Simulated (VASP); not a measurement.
# Cu2O (Cuprite): structure and properties in VASP, part 2 of 5

How well does r2SCAN reproduce what experiment finds for Cu2O (Cuprite)? The cell is relaxed first, and properties follow on it. Left out of this account: 1 further run (core levels: core levels are not valid at this level). The start is a cell from a database of measured crystal structures.

VASP 6.6.1, plane waves and PAW; the level of theory is named at each step.

So far, gap on the k-mesh (eV): step 2 (full relaxation (r2SCAN)) 0.765. The relaxed cell has a = 4.260 Å (conventional setting).

The database entry behind the starting cell differs from later determinations by our own check (0.1 to 0.3 % short, probably kX units), so it need not match the best structure at ambient conditions.

**4. Bands along the symmetry lines (r2SCAN)**

Level of this step: r2SCAN; plane waves and PAW (Cu, O) (VASP).

The mesh alone shows little of the dispersion and can miss band extrema, so KPOINTS_OPT adds a path through the symmetry points after the self-consistent cycle.

The input, INCAR:

```
SYSTEM = Cu2O
PREC = Accurate
ENCUT = 520
EDIFF = 1E-06
NELM = 100
ISMEAR = 0
SIGMA = 0.05
LREAL = .FALSE.
ALGO = Normal
METAGGA = R2SCAN
LASPH = .TRUE.
NBANDS = 44
LORBIT = 11
LWAVE = .FALSE.
LCHARG = .FALSE.
KPAR = 4
```

The input, POSCAR:

```
Cu2O
1.0
    4.2600000000      0.0000000000      0.0000000000
    0.0000000000      4.2600000000      0.0000000000
    0.0000000000      0.0000000000      4.2600000000
Cu O
4 2
Direct
    0.2500000000      0.2500000000      0.2500000000
    0.2500000000      0.7500000000      0.7500000000
    0.7500000000      0.7500000000      0.2500000000
    0.7500000000      0.2500000000      0.7500000000
    0.0000000000      0.0000000000      0.0000000000
    0.5000000000      0.5000000000      0.5000000000
```

The input, KPOINTS:

```
Automatic mesh
0
Gamma
5 5 5
0 0 0
```

The input, KPOINTS_OPT:

```
Line mode
16
Line-mode
Reciprocal
  0.00000000   0.00000000   0.00000000 GAMMA
  0.00000000   0.50000000   0.00000000 X

  0.00000000   0.50000000   0.00000000 X
  0.50000000   0.50000000   0.00000000 M

  0.50000000   0.50000000   0.00000000 M
  0.00000000   0.00000000   0.00000000 GAMMA

  0.00000000   0.00000000   0.00000000 GAMMA
  0.50000000   0.50000000   0.50000000 R

  0.50000000   0.50000000   0.50000000 R
  0.00000000   0.50000000   0.00000000 X

  0.50000000   0.50000000   0.00000000 M
  0.50000000   0.50000000   0.50000000 R
```

The projector-augmented-wave data sets are Cu and O (PBE family, release 64).

The run is started by

```bash
$ mpirun -np 4 vasp_std
```

Output:

```text
[banner, memory and clock lines left out]
running    4 mpi-ranks, on    1 nodes
 distrk:  each k-point on    1 cores,    4 groups
 distr:  one band on    1 cores,    1 groups

 POSCAR found type information on POSCAR CuO
 POSCAR found :  2 types and       6 ions
 [... a notice as in an earlier step ...]

 LDA part: xc-table for (None), standard interpolation
 POSCAR, INCAR and KPOINTS ok, starting setup
 FFT: planning ... GRIDC
 FFT: planning ... GRID_SOFT
 FFT: planning ... GRID
 WAVECAR not read
 entering main loop
       N       E                     dE             d eps       ncg     rms          rms(c)
DAV:   1     0.540250355614E+03    0.54025E+03   -0.24347E+04   900   0.205E+03
DAV:   2     0.310298351134E+02   -0.50922E+03   -0.46758E+03   880   0.430E+02
DAV:   3    -0.694391031399E+02   -0.10047E+03   -0.93549E+02   908   0.198E+02
DAV:   4    -0.757050026323E+02   -0.62659E+01   -0.61603E+01  1188   0.591E+01
DAV:   5    -0.758011206513E+02   -0.96118E-01   -0.96034E-01  1100   0.778E+00    0.183E+01
DAV:   6    -0.623715052479E+02    0.13430E+02   -0.52058E+01  1112   0.133E+02    0.138E+01
DAV:   7    -0.580542257362E+02    0.43173E+01   -0.13628E+01  1140   0.767E+01    0.307E+00
DAV:   8    -0.582048344915E+02   -0.15061E+00   -0.85148E-01  1284   0.988E+00    0.154E+00
DAV:   9    -0.582403641708E+02   -0.35530E-01   -0.22997E-01  1144   0.504E+00    0.129E+00
DAV:  10    -0.582064440451E+02    0.33920E-01   -0.12428E-01  1064   0.561E+00    0.259E-01
DAV:  11    -0.582070223757E+02   -0.57833E-03   -0.59342E-03  1172   0.856E-01    0.134E-01
DAV:  12    -0.582066935648E+02    0.32881E-03   -0.17007E-03  1244   0.549E-01    0.461E-02
DAV:  13    -0.582066901357E+02    0.34291E-05   -0.18888E-04  1264   0.112E-01    0.236E-02
DAV:  14    -0.582066783089E+02    0.11827E-04   -0.48761E-05  1228   0.978E-02    0.232E-03
DAV:  15    -0.582066773704E+02    0.93846E-06   -0.15876E-06   744   0.113E-02
   1 F= -.58206677E+02 E0= -.58206677E+02  d E =-.135441E-10
 Start KPOINTS_OPT (optional k-point list driver)
k-point batch [1-10\96]
       N       E                     dE             ncg
DAV:   1     0.604358927672E+04    0.26166E+04      892
DAV:   2     0.115945497228E+04   -0.48841E+04      880
DAV:   3     0.221243011761E+03   -0.93821E+03      964
DAV:   4     0.161499439507E+03   -0.59744E+02     1228
DAV:   5     0.160883557511E+03   -0.61588E+00     1080
DAV:   6     0.160870175305E+03   -0.13382E-01     1164
DAV:   7     0.160869720071E+03   -0.45523E-03     1156
DAV:   8     0.160869698762E+03   -0.21309E-04      992
DAV:   9     0.160869697762E+03   -0.10002E-05      820
DAV:  10     0.160869697661E+03   -0.10037E-06      572
[...]
k-point batch [91-96\96]
       N       E                     dE             ncg
DAV:   1     0.110120745393E+05   -0.87213E+04      528
DAV:   2     0.811074276342E+04   -0.29013E+04      528
DAV:   3     0.758383464098E+04   -0.52691E+03      560
DAV:   4     0.755580140523E+04   -0.28033E+02      704
DAV:   5     0.755540201505E+04   -0.39939E+00      648
DAV:   6     0.755539148409E+04   -0.10531E-01      660
DAV:   7     0.755539110263E+04   -0.38146E-03      688
DAV:   8     0.755539108871E+04   -0.13920E-04      568
DAV:   9     0.755539108781E+04   -0.90101E-06      496
```

It took 1.9 min on 4 MPI ranks of AMD EPYC 9R45, shared host; peak memory 0.82 GiB; 7.6 min of CPU time.

From OUTCAR (step 4):

```text
 Found     10 irreducible k-points:

   k-points           NKPTS =     10   k-points in BZ     NKDIM =     10   number of bands    NBANDS=     44

   NELECT =      56.0000    total number of electrons

 E-fermi :   4.8057

 k-point     2 :       0.2000    0.0000    0.0000
  band No.  band energies     occupation
    ...
     24       2.9145      2.00000
     25       2.9145      2.00000
     26       3.5479      2.00000
     27       4.4999      2.00000
     28       4.4999      2.00000
     29       5.7113      0.00000
     30       6.7084      0.00000
     31       7.1927      0.00000
     32      12.4822      0.00000
     33      12.5731      0.00000
    ...

 k-point     3 :       0.4000    0.0000    0.0000
  band No.  band energies     occupation
    ...
     24       2.8340      2.00000
     25       3.2309      2.00000
     26       3.2309      2.00000
     27       4.2745      2.00000
     28       4.2746      2.00000
     29       6.6131      0.00000
     30       7.5115      0.00000
     31       8.1807      0.00000
     32      10.1931      0.00000
     33      12.5465      0.00000
    ...

  Total        0.0040824      0.0040824      0.0040824      0.0000000      0.0000000     -0.0000000
  in kB        0.0846050      0.0846050      0.0846050      0.0000000      0.0000000     -0.0000000
  external PRESSURE =       0.0846050 kB  Pullay stress =       0.0000000 kB

 POSITION                                       TOTAL-FORCE (eV/Angst)
 -----------------------------------------------------------------------------------
      1.06500      1.06500      1.06500        -0.000000     -0.000000      0.000000
      1.06500      3.19500      3.19500         0.000000      0.000000      0.000000
      3.19500      3.19500      1.06500        -0.000000      0.000000     -0.000000
      3.19500      1.06500      3.19500         0.000000     -0.000000     -0.000000
      0.00000      0.00000      0.00000        -0.000000      0.000000     -0.000000
      2.13000      2.13000      2.13000        -0.000000      0.000000     -0.000000
 -----------------------------------------------------------------------------------
    total drift:                               -0.000000      0.000000      0.000000

  FREE ENERGIE OF THE ION-ELECTRON SYSTEM (eV)
  ---------------------------------------------------
  free  energy   TOTEN  =       -58.2066773704 eV

  energy  without entropy=      -58.2066773704  energy(sigma->0) =      -58.20667737

[... 11 parts as in an earlier step ...]

[... 3 further parts left out ...]
```

Numbers from this step:

- SCF cycles: 15
- bands: 44
- Fermi energy: 4.806 eV
- pressure: 0.008460 GPa
- least gap on mesh and path: 0.7650 eV
- least direct gap on mesh and path: 0.7651 eV

The electronic bands at the labelled points (eV, zero at the valence-band top; v1 is the highest filled band, c1 the lowest empty one):

```tsv
point	v4	v3	v2	v1	c1	c2	c3	c4
Γ	-1.65	0.00	0.00	0.00	0.77	1.51	1.51	8.46
0.47 of the way	-1.66	-1.25	-0.13	-0.13	1.24	2.31	2.77	7.57
X	-1.28	-1.28	-0.38	-0.38	2.53	2.53	4.53	4.53
0.53 of the way	-1.33	-1.33	-0.54	-0.54	2.50	2.50	4.21	4.21
M	-1.29	-1.29	-0.66	-0.66	2.21	2.21	4.16	4.16
0.53 of the way	-1.59	-1.23	-0.55	-0.24	1.62	2.78	3.33	6.02
Γ	-1.65	0.00	0.00	0.00	0.77	1.51	1.51	8.46
0.53 of the way	-1.47	-0.88	-0.88	-0.51	2.24	3.47	3.47	4.84
R	-0.94	-0.60	-0.60	-0.60	2.74	2.74	2.74	5.26
0.53 of the way	-1.37	-1.18	-0.64	-0.58	2.59	3.11	3.47	4.81
X	-1.28	-1.28	-0.38	-0.38	2.53	2.53	4.53	4.53
jump to M	-1.29	-1.29	-0.66	-0.66	2.21	2.21	4.16	4.16
0.47 of the way	-1.03	-1.03	-0.80	-0.62	2.03	3.67	3.67	3.69
R	-0.94	-0.60	-0.60	-0.60	2.74	2.74	2.74	5.26
```

Of the projections kept (Cu, O), the largest for each band there; the rest of the weight can lie on other orbitals:

```tsv
point	v4	v3	v2	v1	c1	c2	c3	c4
Γ	Cu 1.00	Cu 0.86	Cu 0.86	Cu 0.86	Cu 0.88	Cu 1.00	Cu 1.00	Cu 0.65
X	Cu 0.84	Cu 0.84	Cu 0.88	Cu 0.88	Cu 0.66	Cu 0.66	Cu 1.00	Cu 1.00
M	Cu 0.84	Cu 0.84	Cu 0.88	Cu 0.88	Cu 0.89	Cu 0.89	Cu 0.53	Cu 0.53
Γ	Cu 1.00	Cu 0.86	Cu 0.86	Cu 0.86	Cu 0.88	Cu 1.00	Cu 1.00	Cu 0.65
R	Cu 0.98	Cu 0.92	Cu 0.92	Cu 0.92	Cu 0.58	Cu 0.58	Cu 0.58	Cu 0.65
X	Cu 0.84	Cu 0.84	Cu 0.88	Cu 0.88	Cu 0.66	Cu 0.66	Cu 1.00	Cu 1.00
```

The path finds the gap of the mesh within 0.02 eV, so the mesh comes close to both band edges.

**5. Density of states (r2SCAN)**

A density of states needs more k-points than a total energy; ISMEAR = -5 takes tetrahedra, and LORBIT projects the states on the PAW spheres. The mesh is finer than in the run before.

Changes to INCAR since step 4:

```diff
@@ -5,3 +5,3 @@
 NELM = 100
-ISMEAR = 0
+ISMEAR = -5
 SIGMA = 0.05
@@ -16 +16,2 @@
 KPAR = 4
+NEDOS = 2001
```

POSCAR is that of step 4.

The input, KPOINTS:

```
Automatic mesh
0
Gamma
8 8 8
0 0 0
```

The run is started by

```bash
$ mpirun -np 4 vasp_std
```

Output:

```text
[... set-up lines as in an earlier step ...]
 entering main loop
       N       E                     dE             d eps       ncg     rms          rms(c)
DAV:   1     0.534073263827E+03    0.53407E+03   -0.24224E+04  3096   0.206E+03
DAV:   2     0.290698054286E+02   -0.50500E+03   -0.46527E+03  3088   0.423E+02
DAV:   3    -0.696492192664E+02   -0.98719E+02   -0.92139E+02  3264   0.197E+02
DAV:   4    -0.757278920595E+02   -0.60787E+01   -0.59960E+01  4256   0.586E+01
DAV:   5    -0.758092681370E+02   -0.81376E-01   -0.81323E-01  3944   0.734E+00    0.183E+01
DAV:   6    -0.623699936439E+02    0.13439E+02   -0.52482E+01  3892   0.134E+02    0.138E+01
DAV:   7    -0.580581673298E+02    0.43118E+01   -0.13730E+01  4032   0.769E+01    0.308E+00
DAV:   8    -0.582076021369E+02   -0.14943E+00   -0.83713E-01  4564   0.982E+00    0.155E+00
DAV:   9    -0.582433227829E+02   -0.35721E-01   -0.23225E-01  3980   0.507E+00    0.130E+00
DAV:  10    -0.582089626780E+02    0.34360E-01   -0.12639E-01  3720   0.566E+00    0.255E-01
DAV:  11    -0.582095731047E+02   -0.61043E-03   -0.58040E-03  4112   0.848E-01    0.129E-01
DAV:  12    -0.582092706181E+02    0.30249E-03   -0.16349E-03  4320   0.539E-01    0.452E-02
DAV:  13    -0.582092683058E+02    0.23123E-05   -0.17467E-04  4392   0.108E-01    0.239E-02
DAV:  14    -0.582092560947E+02    0.12211E-04   -0.50051E-05  4320   0.101E-01    0.246E-03
DAV:  15    -0.582092551703E+02    0.92435E-06   -0.18297E-06  2608   0.122E-02
   1 F= -.58209255E+02 E0= -.58209255E+02  d E =0.000000E+00
```

Elapsed: 63 s, on 4 MPI ranks; peak memory 0.88 GiB; 4.1 min of CPU time.

Parts of OUTCAR (step 5):

```text
   k-points           NKPTS =     35   k-points in BZ     NKDIM =     35   number of bands    NBANDS=     44

   NELECT =      56.0000    total number of electrons

 E-fermi :   4.5992

 k-point     1 :       0.0000    0.0000    0.0000
  band No.  band energies     occupation
    ...
     24       2.9420      2.00000
     25       2.9420      2.00000
     26       4.5932      2.00000
     27       4.5932      2.00000
     28       4.5933      2.00000
     29       5.3583      0.00000
     30       6.1039      0.00000
     31       6.1039      0.00000
     32      13.0567      0.00000
     33      13.0567      0.00000
    ...

  Total       -0.0174977     -0.0174977     -0.0174977     -0.0000000      0.0000000     -0.0000000
  in kB       -0.3626300     -0.3626300     -0.3626300     -0.0000000      0.0000000     -0.0000000
  external PRESSURE =      -0.3626300 kB  Pullay stress =       0.0000000 kB

 POSITION                                       TOTAL-FORCE (eV/Angst)
 -----------------------------------------------------------------------------------
      1.06500      1.06500      1.06500        -0.000000      0.000000      0.000000
      1.06500      3.19500      3.19500        -0.000000      0.000000      0.000000
      3.19500      3.19500      1.06500         0.000000      0.000000     -0.000000
      3.19500      1.06500      3.19500        -0.000000     -0.000000     -0.000000
      0.00000      0.00000      0.00000         0.000000     -0.000000      0.000000
      2.13000      2.13000      2.13000         0.000000     -0.000000      0.000000
 -----------------------------------------------------------------------------------
    total drift:                               -0.000000      0.000000      0.000000

  FREE ENERGIE OF THE ION-ELECTRON SYSTEM (eV)
  ---------------------------------------------------
  free  energy   TOTEN  =       -58.2092551703 eV

  energy  without entropy=      -58.2092551703  energy(sigma->0) =      -58.20925517

[... 7 parts as in an earlier step ...]

[... 9 further parts left out ...]
```

Numbers from this step:

```yaml
irreducible_k_points: 35
free_energy_toten: -58.2093 eV
fermi_energy: 4.599 eV
pressure: -0.03626 GPa
gap_on_the_k_mesh: 0.7650 eV
least_direct_gap_on_the_k_mesh: 0.7650 eV
```

The density of states has structure finer than the step of the table below, so its rows give means over 0.5 eV, whole bins alone (the curve runs from -12.0 to 7.88 eV). Peaks (eV: height): total -2.60: 28.3, -2.48: 29.8, -2.37: 39.7, -2.16: 28.4, -2.03: 32.5, -1.86: 42.4, -1.73: 22.4; Cu d -2.60: 24.7, -2.48: 26.8, -2.37: 36.8, -2.16: 26.8, -2.03: 31.0, -1.86: 40.7, -1.73: 20.8; O p -7.44: 8.21, -5.94: 7.18, -5.86: 7.61, -1.32: 1.47, -0.62: 1.56.

States under -12.0 eV and over 7.9 eV are left out. The density of states by energy, zero at the valence-band top; means over each step; values in states/eV/cell:

```tsv
energy (eV)	total	Cu d	O p
-8.0	0	0	0
-7.5	5.61	1.18	2.50
-7.0	5.15	1.15	2.39
-6.5	3.16	0.607	1.54
-6.0	7.34	1.08	3.79
-5.5	2.60	0.345	1.43
-5.0	0.177	0.0111	0.109
-4.5	0.218	0.0888	0.0203
-4.0	0.891	0.447	0.0410
-3.5	2.58	1.63	0.0387
-3.0	8.83	7.10	0.0605
-2.5	19.9	18.0	0.159
-2.0	27.1	25.8	0.189
-1.5	10.9	9.41	0.747
-1.0	3.20	2.44	0.272
-0.5	7.19	5.26	0.718
0.0	0.647	0.464	0.0816
0.5	0	0	0
1.0	0.183	0.108	0.00951
1.5	0.527	0.264	0.0531
2.0	1.78	0.606	0.195
2.5	2.68	0.681	0.326
3.0	3.11	0.699	0.486
3.5	2.42	0.398	0.435
4.0	1.63	0.302	0.319
4.5	1.51	0.263	0.187
5.0	1.14	0.180	0.108
5.5	1.64	0.279	0.192
6.0	1.55	0.208	0.117
6.5	1.68	0.192	0.0951
7.0	1.84	0.188	0.0980
7.5	1.42	0.139	0.101
```

The gap on this mesh is 0.76 eV. In the top eV of the valence band the largest shares in the PAW spheres are Cu d 74 % and O p 10 %. The rest lies in smaller channels or between the spheres.

[end of part 2 of 5]

[Lines on the potential files, build, host, timing and source positions are cut from VASP's logs without a mark.]

[Logs are printed without paths, hosts, clocks, repeated set-up lines and the standing remarks that a program may print on its own settings, such as how far it seeks lower states.]

[Hosts, paths, dates, database ids (printed as entryN), source tags and the programs' standing remarks are cut or masked in the printed files.]

[A measured line is paired with the nearest computed mode of its activity, which favours agreement.]

[In band tables of VASP the shares of atoms and orbitals are scaled to a sum of 1 inside the atoms' spheres.]
